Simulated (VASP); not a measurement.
# TmSb2 (C222) in VASP: runs at scaled volumes

Single points of TmSb2 at other volumes, in PBE.

All numbers are computed with VASP 6.6.1; they aren't measurements. Logs are shortened: lines on timing, memory, paths and dates and some standing lists are left out, and cuts for length are marked.

### 1 The undisturbed crystal

The structure is orthorhombic, space group C222 (No. 21). The conventional cell has a = 3.531 Å, b = 6.261 Å, c = 7.631 Å, α = 90.00°, β = 90.00°, γ = 90.00°. Tm (site symmetry 222) has 4 Sb at 3.04 Å as nearest neighbours. Sb (site symmetry 2) is surrounded by 2 Tm at 3.04 Å and 2 Sb at 3.25 Å.

The cell comes from a database or a generator and needn't be the stable form of this composition.

### 2 Equation of state, PBE, collinear spin, ferromagnetic start, 26.43 Å³/atom (volume scaled by 0.94)

INCAR reads:

```
PREC = Accurate
ENCUT = 520
EDIFF = 1E-7
ISMEAR = -1
SIGMA = 0.05
LREAL = False
LASPH = True
NELM = 120
ALGO = Normal
ISIF = 2
LWAVE = False
LCHARG = False
ISPIN = 2
MAGMOM = 2 0 0
LORBIT = 11
LMAXMIX = 6
GGA = PE
NBANDS = 28
```

KPOINTS reads:

```
regular mesh
0
Gamma
  9 9 4
```

POSCAR reads:

```
TmSb2
1.0
    1.7293045003     -3.0665962725      0.0000000000
    1.7293045003      3.0665962725      0.0000000000
    0.0000000000      0.0000000000      7.4750168621
Tm Sb
1 2
Direct
    0.0000000000      0.0000000000      0.0000000000
    0.0000000000      0.5000000000      0.3209830000
    0.5000000000      0.0000000000      0.6790170000
```

Potentials or basis: VASP PAW PBE potentials, release 64 (Tm, Sb).

Command:

```bash
$ cat potpaw_PBE.64/Tm/POTCAR potpaw_PBE.64/Sb/POTCAR > POTCAR
$ mpirun -np 1 vasp_std > vasp.out
```

OUTCAR:

```text
PREC = Accurate
   ENCUT = 520
   EDIFF = 1E-7
   ISMEAR = -1
   LREAL = False
   LASPH = True
   NELM = 120
   ISIF = 2
   ISPIN = 2
   LORBIT = 11
   GGA = PE

 Found     75 irreducible k-points:

 Following reciprocal coordinates:
            Coordinates               Weight
  0.000000  0.000000  0.000000      1.000000
  0.111111  0.000000  0.000000      4.000000
  0.222222  0.000000  0.000000      4.000000
  0.333333  0.000000  0.000000      4.000000
  0.444444  0.000000  0.000000      4.000000
  0.111111  0.111111  0.000000      2.000000
   k-points           NKPTS =     75   k-points in BZ     NKDIM =     75   number of bands    NBANDS=     28
   number of dos      NEDOS =    301   number of ions     NIONS =      3
   total plane-waves  NPLWV =  43904
   dimension x,y,z NGX =    28 NGY =   28 NGZ =   56
   dimension x,y,z NGXF=    56 NGYF=   56 NGZF=  112
   ions per type =               1   2
   NGX,Y,Z   is equivalent  to a cutoff of  13.22, 13.22, 12.45 a.u.
   NGXF,Y,Z  is equivalent  to a cutoff of  26.44, 26.44, 24.91 a.u.
 SYSTEM =  unknown system
   PREC   = accura    normal or accurate (medium, high low for compatibility)
   ISTART =      0    job   : 0-new  1-cont  2-samecut
   ICHARG =      2    charge: 1-file 2-atom 10-const
   ISPIN  =      2    spin polarized calculation?
   LNONCOLLINEAR =      F non collinear calculations
   LSORBIT =      F    spin-orbit coupling
   LASPH  =      T    aspherical Exc in radial PAW
   ENCUT  =  520.0 eV  38.22 Ry    6.18 a.u.   6.55  6.55 13.90*2*pi/ulx,y,z
   NELM   =    120;   NELMIN=  2; NELMDL= -5     # of ELM steps
   EDIFF  = 0.1E-06   stopping-criterion for ELM
   LREAL  =      F    real-space projection
   EDIFFG = 0.1E-05   stopping-criterion for IOM
   NSW    =      0    number of steps for IOM
   IBRION =     -1    ionic relax: 0-MD 1-quasi-New 2-CG
   NFREE  =      0    steps in history (QN), initial steepest desc. (CG)
   ISIF   =      2    stress and relaxation
   ISYM   =      2    0-nonsym 1-usesym 2-fastsym
   POTIM  = 0.5000    time-step for ionic-motion
   TEBEG  =    0.0;   TEEND  =   0.0 temperature during run
   PSTRESS=    0.0 pullay stress
   NELECT =      33.0000    total number of electrons
   NUPDOWN=      -1.0000    fix difference up-down
   EMIN   =  10.00;   EMAX   =-10.00  energy-range for DOS
   EFERMI =   0.00;   METHOD = LEGACY
   ISMEAR =    -1;   SIGMA  =   0.05  broadening in eV -4-tet -1-fermi 0-gaus
   EFERMI_NEDOS =   21; number of points for ismear=-14 and -15
   IALGO  =     38    algorithm
   IMIX   =      4    mixing-type and parameters
     AMIX     =   0.40;   BMIX     =  1.00
     AMIX_MAG =   1.60;   BMIX_MAG =  1.00
  volume/ion in A,a.u.               =      26.43       178.34
  Fermi-wavevector in a.u.,A,eV,Ry     =   1.222333  2.309874 20.328424  1.494097
  Thomas-Fermi vector in A             =   2.357483
   LORBIT       =     11    0 simple, 1 ext, 2 COOP (PROOUT), +10 PAW based schemes
   GGA     = PE    functional components
   LHFCALC =     F    Hartree Fock is set to
   AEXX    =    0.0000 exact exchange contribution
   IVDW    =     0    specifies the selected vdW correction
   LEPSILON=     F    determine dielectric tensor
   LRPA    =     F    only Hartree local field effects (RPA)
 spin polarized calculation
  energy-cutoff  :      520.00
  volume of cell :       79.28
 maximum number of plane-waves:      2168
 NGX is ok and might be reduce to    28
   NGX = 13   NGY = 13   NGZ = 27

 number of electron      33.0000002 magnetization       1.2742828

 Free energy of the ion-electron system (eV)
  ---------------------------------------------------
  ext. energy  EPLUGINS =         0.00000000
  ---------------------------------------------------
  free energy    TOTEN  =       -12.75460601 eV

  energy without entropy =      -12.68793451  energy(sigma->0) =      -12.72127026

 E-fermi :   6.5356     XC(G=0): -10.4698

 val. band max:        6.5341387930   @ k =  -0.4444   0.1111   0.0000
 cond. band min:       6.5460578330   @ k =  -0.4444   0.2222   0.0000
 fundamental gap:      0.0119190399
 Fermi energy:         6.5356397089

 spin component 1

 k-point     1 :       0.0000    0.0000    0.0000
  band No.  band energies     occupation
      1     -43.7898      1.00000
      2     -17.1542      1.00000
      3     -16.7676      1.00000
      4     -16.7461      1.00000
      5      -5.3734      1.00000
      6      -3.1388      1.00000
[... 20 lines left out ...]
     27      15.0467      0.00000
     28      16.0937      0.00000

 k-point     2 :       0.1111    0.0000    0.0000
  band No.  band energies     occupation
      1     -43.7864      1.00000
      2     -17.1424      1.00000
      3     -16.8147      1.00000
      4     -16.7753      1.00000
      5      -5.1720      1.00000
      6      -2.9850      1.00000
[... 20 lines left out ...]
     27      15.4164      0.00000
     28      15.4954      0.00000

 k-point     3 :       0.2222    0.0000    0.0000
  band No.  band energies     occupation
      1     -43.7776      1.00000
      2     -17.1127      1.00000
      3     -16.9665      1.00000
      4     -16.8128      1.00000
      5      -4.5798      1.00000
      6      -2.5454      1.00000
[... 20 lines left out ...]
     27      15.3406      0.00000
     28      15.6095      0.00000

 k-point     4 :       0.3333    0.0000    0.0000
  band No.  band energies     occupation
      1     -43.7676      1.00000
      2     -17.1352      1.00000
      3     -17.0779      1.00000
      4     -16.8536      1.00000
      5      -3.6408      1.00000
      6      -1.9398      1.00000
[... 20 lines left out ...]
     27      14.9108      0.00000
     28      15.3577      0.00000

 k-point     5 :       0.4444    0.0000    0.0000
  band No.  band energies     occupation
      1     -43.7610      1.00000
      2     -17.2414      1.00000
      3     -17.0558      1.00000
      4     -16.8799      1.00000
      5      -2.4961      1.00000
      6      -1.6915      1.00000
[... 20 lines left out ...]
     27      14.6467      0.00000
     28      15.1111      0.00000

 k-point     6 :       0.1111    0.1111    0.0000
  band No.  band energies     occupation
      1     -43.7800      1.00000
      2     -17.1220      1.00000
      3     -16.9183      1.00000
      4     -16.8074      1.00000
      5      -4.7614      1.00000
      6      -2.6762      1.00000
[... 20 lines left out ...]
     27      15.3827      0.00000
     28      15.5186      0.00000

 [... further k-points ...]

 spin component 2

 k-point     1 :       0.0000    0.0000    0.0000
  band No.  band energies     occupation
      1     -43.2143      1.00000
      2     -16.7614      1.00000
      3     -16.3686      1.00000
      4     -16.3571      1.00000
      5      -5.3790      1.00000
      6      -3.1347      1.00000
[... 20 lines left out ...]
     27      15.0625      0.00000
     28      16.0934      0.00000

 k-point     2 :       0.1111    0.0000    0.0000
  band No.  band energies     occupation
      1     -43.2107      1.00000
      2     -16.7488      1.00000
      3     -16.4252      1.00000
      4     -16.3806      1.00000
      5      -5.1773      1.00000
      6      -2.9818      1.00000
[... 20 lines left out ...]
     27      15.4433      0.00000
     28      15.5220      0.00000

 k-point     3 :       0.2222    0.0000    0.0000
  band No.  band energies     occupation
      1     -43.2014      1.00000
      2     -16.7169      1.00000
      3     -16.5857      1.00000
      4     -16.4186      1.00000
      5      -4.5846      1.00000
      6      -2.5444      1.00000
[... 20 lines left out ...]
     27      15.3776      0.00000
     28      15.6724      0.00000

 k-point     4 :       0.3333    0.0000    0.0000
  band No.  band energies     occupation
      1     -43.1909      1.00000
      2     -16.7624      1.00000
      3     -16.6797      1.00000
      4     -16.4610      1.00000
      5      -3.6453      1.00000
      6      -1.9423      1.00000
[... 20 lines left out ...]
     27      14.9490      0.00000
     28      15.4546      0.00000

 k-point     5 :       0.4444    0.0000    0.0000
  band No.  band energies     occupation
      1     -43.1840      1.00000
      2     -16.8737      1.00000
      3     -16.6559      1.00000
      4     -16.4885      1.00000
      5      -2.5008      1.00000
      6      -1.6966      1.00000
[... 20 lines left out ...]
     27      14.6860      0.00000
     28      15.2567      0.00000

 k-point     6 :       0.1111    0.1111    0.0000
  band No.  band energies     occupation
      1     -43.2039      1.00000
      2     -16.7269      1.00000
      3     -16.5378      1.00000
      4     -16.4102      1.00000
      5      -4.7664      1.00000
      6      -2.6743      1.00000
[... 20 lines left out ...]
     27      15.4094      0.00000
     28      15.5385      0.00000

 [... further k-points ...]

------------------------ aborting loop because EDIFF is reached ----------------------------------------

  FORCE on cell =-STRESS in cart. coord.  units (eV):
  Direction    XX          YY          ZZ          XY          YZ          ZX
  --------------------------------------------------------------------------------------
  -------------------------------------------------------------------------------------
  Total        1.4896129      1.8530553      2.8061963      0.0000000      0.0000000      0.0000000
  in kB       30.1032762     37.4480072     56.7098344      0.0000000      0.0000000      0.0000000
  external PRESSURE =      41.4203726 kB  Pullay stress =       0.0000000 kB

 VOLUME and BASIS-vectors are now :
 -----------------------------------------------------------------------------
  energy-cutoff  :      520.00
  volume of cell :       79.28
      direct lattice vectors                 reciprocal lattice vectors
     1.729304500 -3.066596272  0.000000000     0.289133579 -0.163047221  0.000000000
     1.729304500  3.066596272  0.000000000     0.289133579  0.163047221  0.000000000
     0.000000000  0.000000000  7.475016862     0.000000000  0.000000000  0.133778962

 POSITION                                       TOTAL-FORCE (eV/Angst)
 -----------------------------------------------------------------------------------
      0.00000      0.00000      0.00000        -0.000000      0.000000     -0.000000
      0.86465      1.53330      2.39935        -0.000000     -0.000000      0.335043
      0.86465     -1.53330      5.07566         0.000000     -0.000000     -0.335043
 -----------------------------------------------------------------------------------
    total drift:                               -0.000000     -0.000000      0.000000

  FREE ENERGIE OF THE ION-ELECTRON SYSTEM (eV)
  ---------------------------------------------------
  free  energy   TOTEN  =       -12.7546060089 eV

  energy  without entropy=      -12.6879345088  energy(sigma->0) =      -12.72127026

 total charge

# of ion       s       p       d       f       tot
--------------------------------------------------
    1        2.161   5.990   0.541  12.453  21.145
    2        1.208   1.153   0.038   0.000   2.398
    3        1.208   1.153   0.038   0.000   2.398
--------------------------------------------------
tot          4.576   8.296   0.616  12.453  25.941

 magnetization (x)

# of ion       s       p       d       f       tot
--------------------------------------------------
    1        0.002  -0.019  -0.001   1.325   1.308
    2       -0.000  -0.005  -0.001   0.000  -0.006
    3       -0.000  -0.005  -0.001   0.000  -0.006
--------------------------------------------------
tot          0.001  -0.029  -0.002   1.325   1.295
```

Run time: 10 min. Hardware: 1 thread of AMD EPYC 9R45 (Zen 5), shared host; peak memory 0.41 GiB.

What came out:

- Free energy: -12.7546 eV
- Pressure: 4.1 GPa
- Largest force: 0.335 eV/Å
- Band gap on the k mesh: none (metal or under the smearing width)
- Net moment: 1.27 μB per cell
- Site moments: Tm +1.31; Sb -0.01 μB
- Valence electrons inside the program's atomic spheres: Tm 21.14; Sb 2.40

Caveat: the magnetic or orbital state may not be the lowest; spin-orbit coupling is left out, which moves the levels of the heavy elements; without U or exact exchange the f levels are misplaced, which can close gaps and shift moments and volumes.
